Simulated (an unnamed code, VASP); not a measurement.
# Cross-check of Rb2Te between VASP and the unnamed code, part 3 of 3

Wanted: the spread between two codes on one cell, functional and k mesh. The cell is taken from a series of VASP runs on this material, whose earlier steps may have relaxed, scaled or displaced it; both programs get it as it stands.

VASP 6.6.1 and the unnamed code.

So far: The structure; the unnamed code: zone-centre phonons, LDA; VASP: zone-centre phonons, LDA.

## 3. VASP: zone-centre phonons, LDA (continued)

Level of this step: LDA; plane waves and PAW (Rb_sv, Te) (VASP).

Numbers of over 12 decimals in the logs are rounded to 6 here.

OUTCAR, selected parts (step 3):

```text
ion  position               nearest neighbor table
   1  0.250  0.250  0.250-   3 3.71   3 3.71   3 3.71   3 3.71   2 4.28   2 4.28   2 4.28   2 4.28
                             2 4.28   2 4.28
   2  0.750  0.750  0.750-   3 3.71   3 3.71   3 3.71   3 3.71   1 4.28   1 4.28   1 4.28   1 4.28
                             1 4.28   1 4.28
   3  0.000  0.000  0.000-   1 3.71   2 3.71   2 3.71   2 3.71   2 3.71   1 3.71   1 3.71   1 3.71

  LATTYP: Found a face centered cubic cell.
 ALAT       =     8.5622080000

 Subroutine GETGRP returns: Found 48 space group operations
 (whereof 48 operations were pure point group operations)

The static configuration has the point symmetry O_h .

 Found     29 irreducible k-points:

   k-points           NKPTS =     29   k-points in BZ     NKDIM =     29   number of bands    NBANDS=     18

   dimension x,y,z NGX =    40 NGY =   40 NGZ =   40
   dimension x,y,z NGXF=    80 NGYF=   80 NGZF=   80

   ENCUT  =  400.0 eV  29.40 Ry    5.42 a.u.   9.87  9.87  9.87*2*pi/ulx,y,z

   NELECT =      24.0000    total number of electrons

 k-points in reciprocal lattice and weights: Automatic mesh
   0.00000000  0.00000000  0.00000000       0.002
   0.12500000  0.00000000  0.00000000       0.016
   0.25000000  0.00000000  0.00000000       0.016
   0.37500000  0.00000000  0.00000000       0.016
   0.50000000  0.00000000  0.00000000       0.008
   0.12500000  0.12500000  0.00000000       0.012
   0.25000000  0.12500000  0.00000000       0.047
   0.37500000  0.12500000  0.00000000       0.047
   0.50000000  0.12500000  0.00000000       0.047
[...]
-0.37500000  0.50000000  0.12500000       0.023
  -0.25000000  0.50000000  0.25000000       0.012

 average (electrostatic) potential at core
       1 -37.8778       2 -37.8778       3 -93.0420

  Total       -1.2088425     -1.2088425     -1.2088425      0.0000000      0.0000000     -0.0000000
  in kB      -12.3419274    -12.3419274    -12.3419274      0.0000000      0.0000000     -0.0000000
  external PRESSURE =     -12.3419274 kB  Pullay stress =       0.0000000 kB

  energy-cutoff  :      400.00
  volume of cell :      156.93
      direct lattice vectors                 reciprocal lattice vectors
     0.000000000  4.281104000  4.281104000    -0.116792304  0.116792304  0.116792304
     4.281104000  0.000000000  4.281104000     0.116792304 -0.116792304  0.116792304
     4.281104000  4.281104000  0.000000000     0.116792304  0.116792304 -0.116792304

 POSITION                                       TOTAL-FORCE (eV/Angst)
 -----------------------------------------------------------------------------------
      2.14055      2.14055      2.14055        -0.000000      0.000000     -0.000000
      6.42166      6.42166      6.42166         0.000000     -0.000000      0.000000
      0.00000      0.00000      0.00000        -0.000000      0.000000      0.000000
 -----------------------------------------------------------------------------------
    total drift:                                0.000000     -0.000000      0.000000

 MACROSCOPIC STATIC DIELECTRIC TENSOR (including local field effects in DFT)
 ------------------------------------------------------
           3.571641    -0.000000     0.000000
          -0.000000     3.571641     0.000000
           0.000000     0.000000     3.571641
 ------------------------------------------------------

 PIEZOELECTRIC TENSOR (including local field effects)  for field in x, y, z        (C/m^2)
          XX          YY          ZZ          XY          YZ          ZX
  --------------------------------------------------------------------------------
  x     0.00000     0.00000     0.00000     0.00000     0.00000     0.00000
  y     0.00000     0.00000     0.00000     0.00000     0.00000     0.00000
  z     0.00000     0.00000     0.00000     0.00000     0.00000     0.00000

 BORN EFFECTIVE CHARGES (including local field effects) (in |e|, cummulative output)
 ---------------------------------------------------------------------------------
 ion    1
    1     0.97796     0.00000     0.00000
    2     0.00000     0.97796     0.00000
    3     0.00000     0.00000     0.97796
 ion    2
    1     0.97796     0.00000     0.00000
    2     0.00000     0.97796     0.00000
    3     0.00000     0.00000     0.97796
 ion    3
    1    -1.95591     0.00000     0.00000
    2     0.00000    -1.95591     0.00000
    3     0.00000     0.00000    -1.95591

 Eigenvectors and eigenvalues of the dynamical matrix
 ----------------------------------------------------

   1 f  =    2.191222 THz    13.767854 2PiTHz   73.091301 cm-1     9.062162 meV
             X         Y         Z           dx          dy          dz
      2.140552  2.140552  2.140552     0.396794    0.237875    0.011843
      6.421656  6.421656  6.421656     0.396794    0.237875    0.011843
      0.000000  0.000000  0.000000    -0.648267   -0.388631   -0.019348

   2 f  =    2.191222 THz    13.767854 2PiTHz   73.091301 cm-1     9.062162 meV
             X         Y         Z           dx          dy          dz
      2.140552  2.140552  2.140552     0.117616   -0.175698   -0.411664
      6.421656  6.421656  6.421656     0.117616   -0.175698   -0.411664
      0.000000  0.000000  0.000000    -0.192156    0.287048    0.672561

   3 f  =    2.191222 THz    13.767854 2PiTHz   73.091301 cm-1     9.062162 meV
             X         Y         Z           dx          dy          dz
      2.140552  2.140552  2.140552     0.207102   -0.355972    0.211100
      6.421656  6.421656  6.421656     0.207102   -0.355972    0.211100
      0.000000  0.000000  0.000000    -0.338355    0.581574   -0.344886

   4 f  =    1.958326 THz    12.304526 2PiTHz   65.322726 cm-1     8.098982 meV
             X         Y         Z           dx          dy          dz
      2.140552  2.140552  2.140552     0.341000    0.609724   -0.109341
      6.421656  6.421656  6.421656    -0.341000   -0.609724    0.109341
      0.000000  0.000000  0.000000     0.000000   -0.000000   -0.000000

   5 f  =    1.958326 THz    12.304526 2PiTHz   65.322726 cm-1     8.098982 meV
             X         Y         Z           dx          dy          dz
      2.140552  2.140552  2.140552     0.593229   -0.285508    0.258000
      6.421656  6.421656  6.421656    -0.593229    0.285508   -0.258000
      0.000000  0.000000  0.000000     0.000000   -0.000000   -0.000000

   6 f  =    1.958326 THz    12.304526 2PiTHz   65.322726 cm-1     8.098982 meV
             X         Y         Z           dx          dy          dz
      2.140552  2.140552  2.140552    -0.178320    0.216151    0.649215
      6.421656  6.421656  6.421656     0.178320   -0.216151   -0.649215
      0.000000  0.000000  0.000000    -0.000000   -0.000000   -0.000000

   7 f/i=    0.002042 THz     0.012828 2PiTHz    0.068102 cm-1     0.008444 meV
             X         Y         Z           dx          dy          dz
      2.140552  2.140552  2.140552     0.521618    0.116996   -0.007501
      6.421656  6.421656  6.421656     0.521618    0.116996   -0.007501
      0.000000  0.000000  0.000000     0.638548    0.143222   -0.009183

   8 f/i=    0.002042 THz     0.012828 2PiTHz    0.068102 cm-1     0.008444 meV
             X         Y         Z           dx          dy          dz
      2.140552  2.140552  2.140552     0.071770   -0.291623    0.442306
      6.421656  6.421656  6.421656     0.071770   -0.291623    0.442306
      0.000000  0.000000  0.000000     0.087859   -0.356996    0.541457

   9 f/i=    0.002042 THz     0.012828 2PiTHz    0.068102 cm-1     0.008444 meV
             X         Y         Z           dx          dy          dz
      2.140552  2.140552  2.140552    -0.092700    0.432548    0.300231
      6.421656  6.421656  6.421656    -0.092700    0.432548    0.300231
      0.000000  0.000000  0.000000    -0.113481    0.529512    0.367533

 MACROSCOPIC STATIC DIELECTRIC TENSOR IONIC CONTRIBUTION
 ------------------------------------------------------
           3.074419     0.000000    -0.000000
           0.000000     3.074419    -0.000000
          -0.000000    -0.000000     3.074419
 ------------------------------------------------------

 ELASTIC MODULI CONTR FROM IONIC RELAXATION (kBar)
 Direction    XX          YY          ZZ          XY          YZ          ZX
 --------------------------------------------------------------------------------
 XX           0.0000      0.0000      0.0000      0.0000      0.0000      0.0000
 YY           0.0000      0.0000      0.0000      0.0000      0.0000      0.0000
 ZZ           0.0000      0.0000      0.0000      0.0000      0.0000      0.0000
 XY           0.0000      0.0000      0.0000    -11.1271      0.0000      0.0000
 YZ           0.0000      0.0000      0.0000      0.0000    -11.1271     -0.0000
 ZX           0.0000      0.0000      0.0000      0.0000     -0.0000    -11.1271
 --------------------------------------------------------------------------------

 PIEZOELECTRIC TENSOR IONIC CONTR  for field in x, y, z        (C/m^2)
          XX          YY          ZZ          XY          YZ          ZX
  --------------------------------------------------------------------------------
  x     0.00000     0.00000     0.00000     0.00000     0.00000     0.00000
  y     0.00000     0.00000     0.00000     0.00000    -0.00000    -0.00000
  z     0.00000     0.00000     0.00000     0.00000     0.00000    -0.00000
```

Energies printed during the response cycles are not total energies of the cell. The dielectric response converges more slowly with the mesh than energies do, so tensor and charges may still move on a finer one.

## 4. Comparison

Known differences besides the potentials themselves: the two LDA forms differ slightly; the data sets hold 34 valence electrons in the unnamed code (default PAW (the set named soft_2) files) and 24 in VASP; the cutoff is 420 eV in the unnamed code and 400 eV in VASP; VASP's log shows a relativistic correction to its local exchange, the unnamed code's none. Total energies have different zeros and are not compared.

Compared:

```
                                     quantity  unnamed  VASP  difference
                                        ε∞ xx    3.58   3.57     +0.16 %
                                        ε∞ yy    3.58   3.57     +0.16 %
                                        ε∞ zz    3.58   3.57     +0.16 %
Born charge of Rb1 (mean of the diagonal) (e)    0.98   0.98        0.00
Born charge of Te3 (mean of the diagonal) (e)   -1.96  -1.96        0.00
                   optical mode 1 to 3 (cm⁻¹)    65.0   65.3     -0.45 %
                   optical mode 4 to 6 (cm⁻¹)    72.6   73.1     -0.73 %
```

Modes are paired by rising frequency and degeneracy, not by their patterns, so a pair may still set unlike modes beside each other.

## 5. Results

| Property | Result |
| --- | --- |
| r.m.s. difference of the optical zone-centre modes, each program's sorted by frequency (zone-centre phonons, LDA) | 0.43 cm⁻¹ |
| difference in optical mode 4 to 6 (zone-centre phonons, LDA) | -0.7 % |

What this shows: The r.m.s. difference of the optical zone-centre modes, each program's sorted by frequency is 0.43 cm⁻¹ (zone-centre phonons, LDA). Among the rows given in per cent, the largest difference of the zone-centre phonons, LDA pair is in optical mode 4 to 6, -0.7 %. Such differences can come from data sets, numerical settings and the points named under the comparisons, not from the functional's error against experiment.

What the underlying runs cost (LDA, Rb2Te, 3 atoms, k-mesh 8×8×8), on shared hosts:

| program | run | cutoff | hardware | wall time |
| --- | --- | --- | --- | --- |
| VASP | DFPT phonons and dielectric response | 400 eV | 4 MPI ranks of Intel Xeon 6975P-C (Granite Rapids) | not given |
| unnamed code | DFPT phonons | 420 eV | 4 threads of Arm Neoverse V1 | 66 s |

[Lines on the potential files, build, host, timing and source positions are cut from VASP's logs without a mark.]

[Logs are printed without paths, hosts, clocks, repeated set-up lines and the standing remarks that a program may print on its own settings, such as how far it seeks lower states.]

[Hosts, paths, dates, database ids (printed as entryN), source tags and the programs' standing remarks are cut or masked in the printed files.]
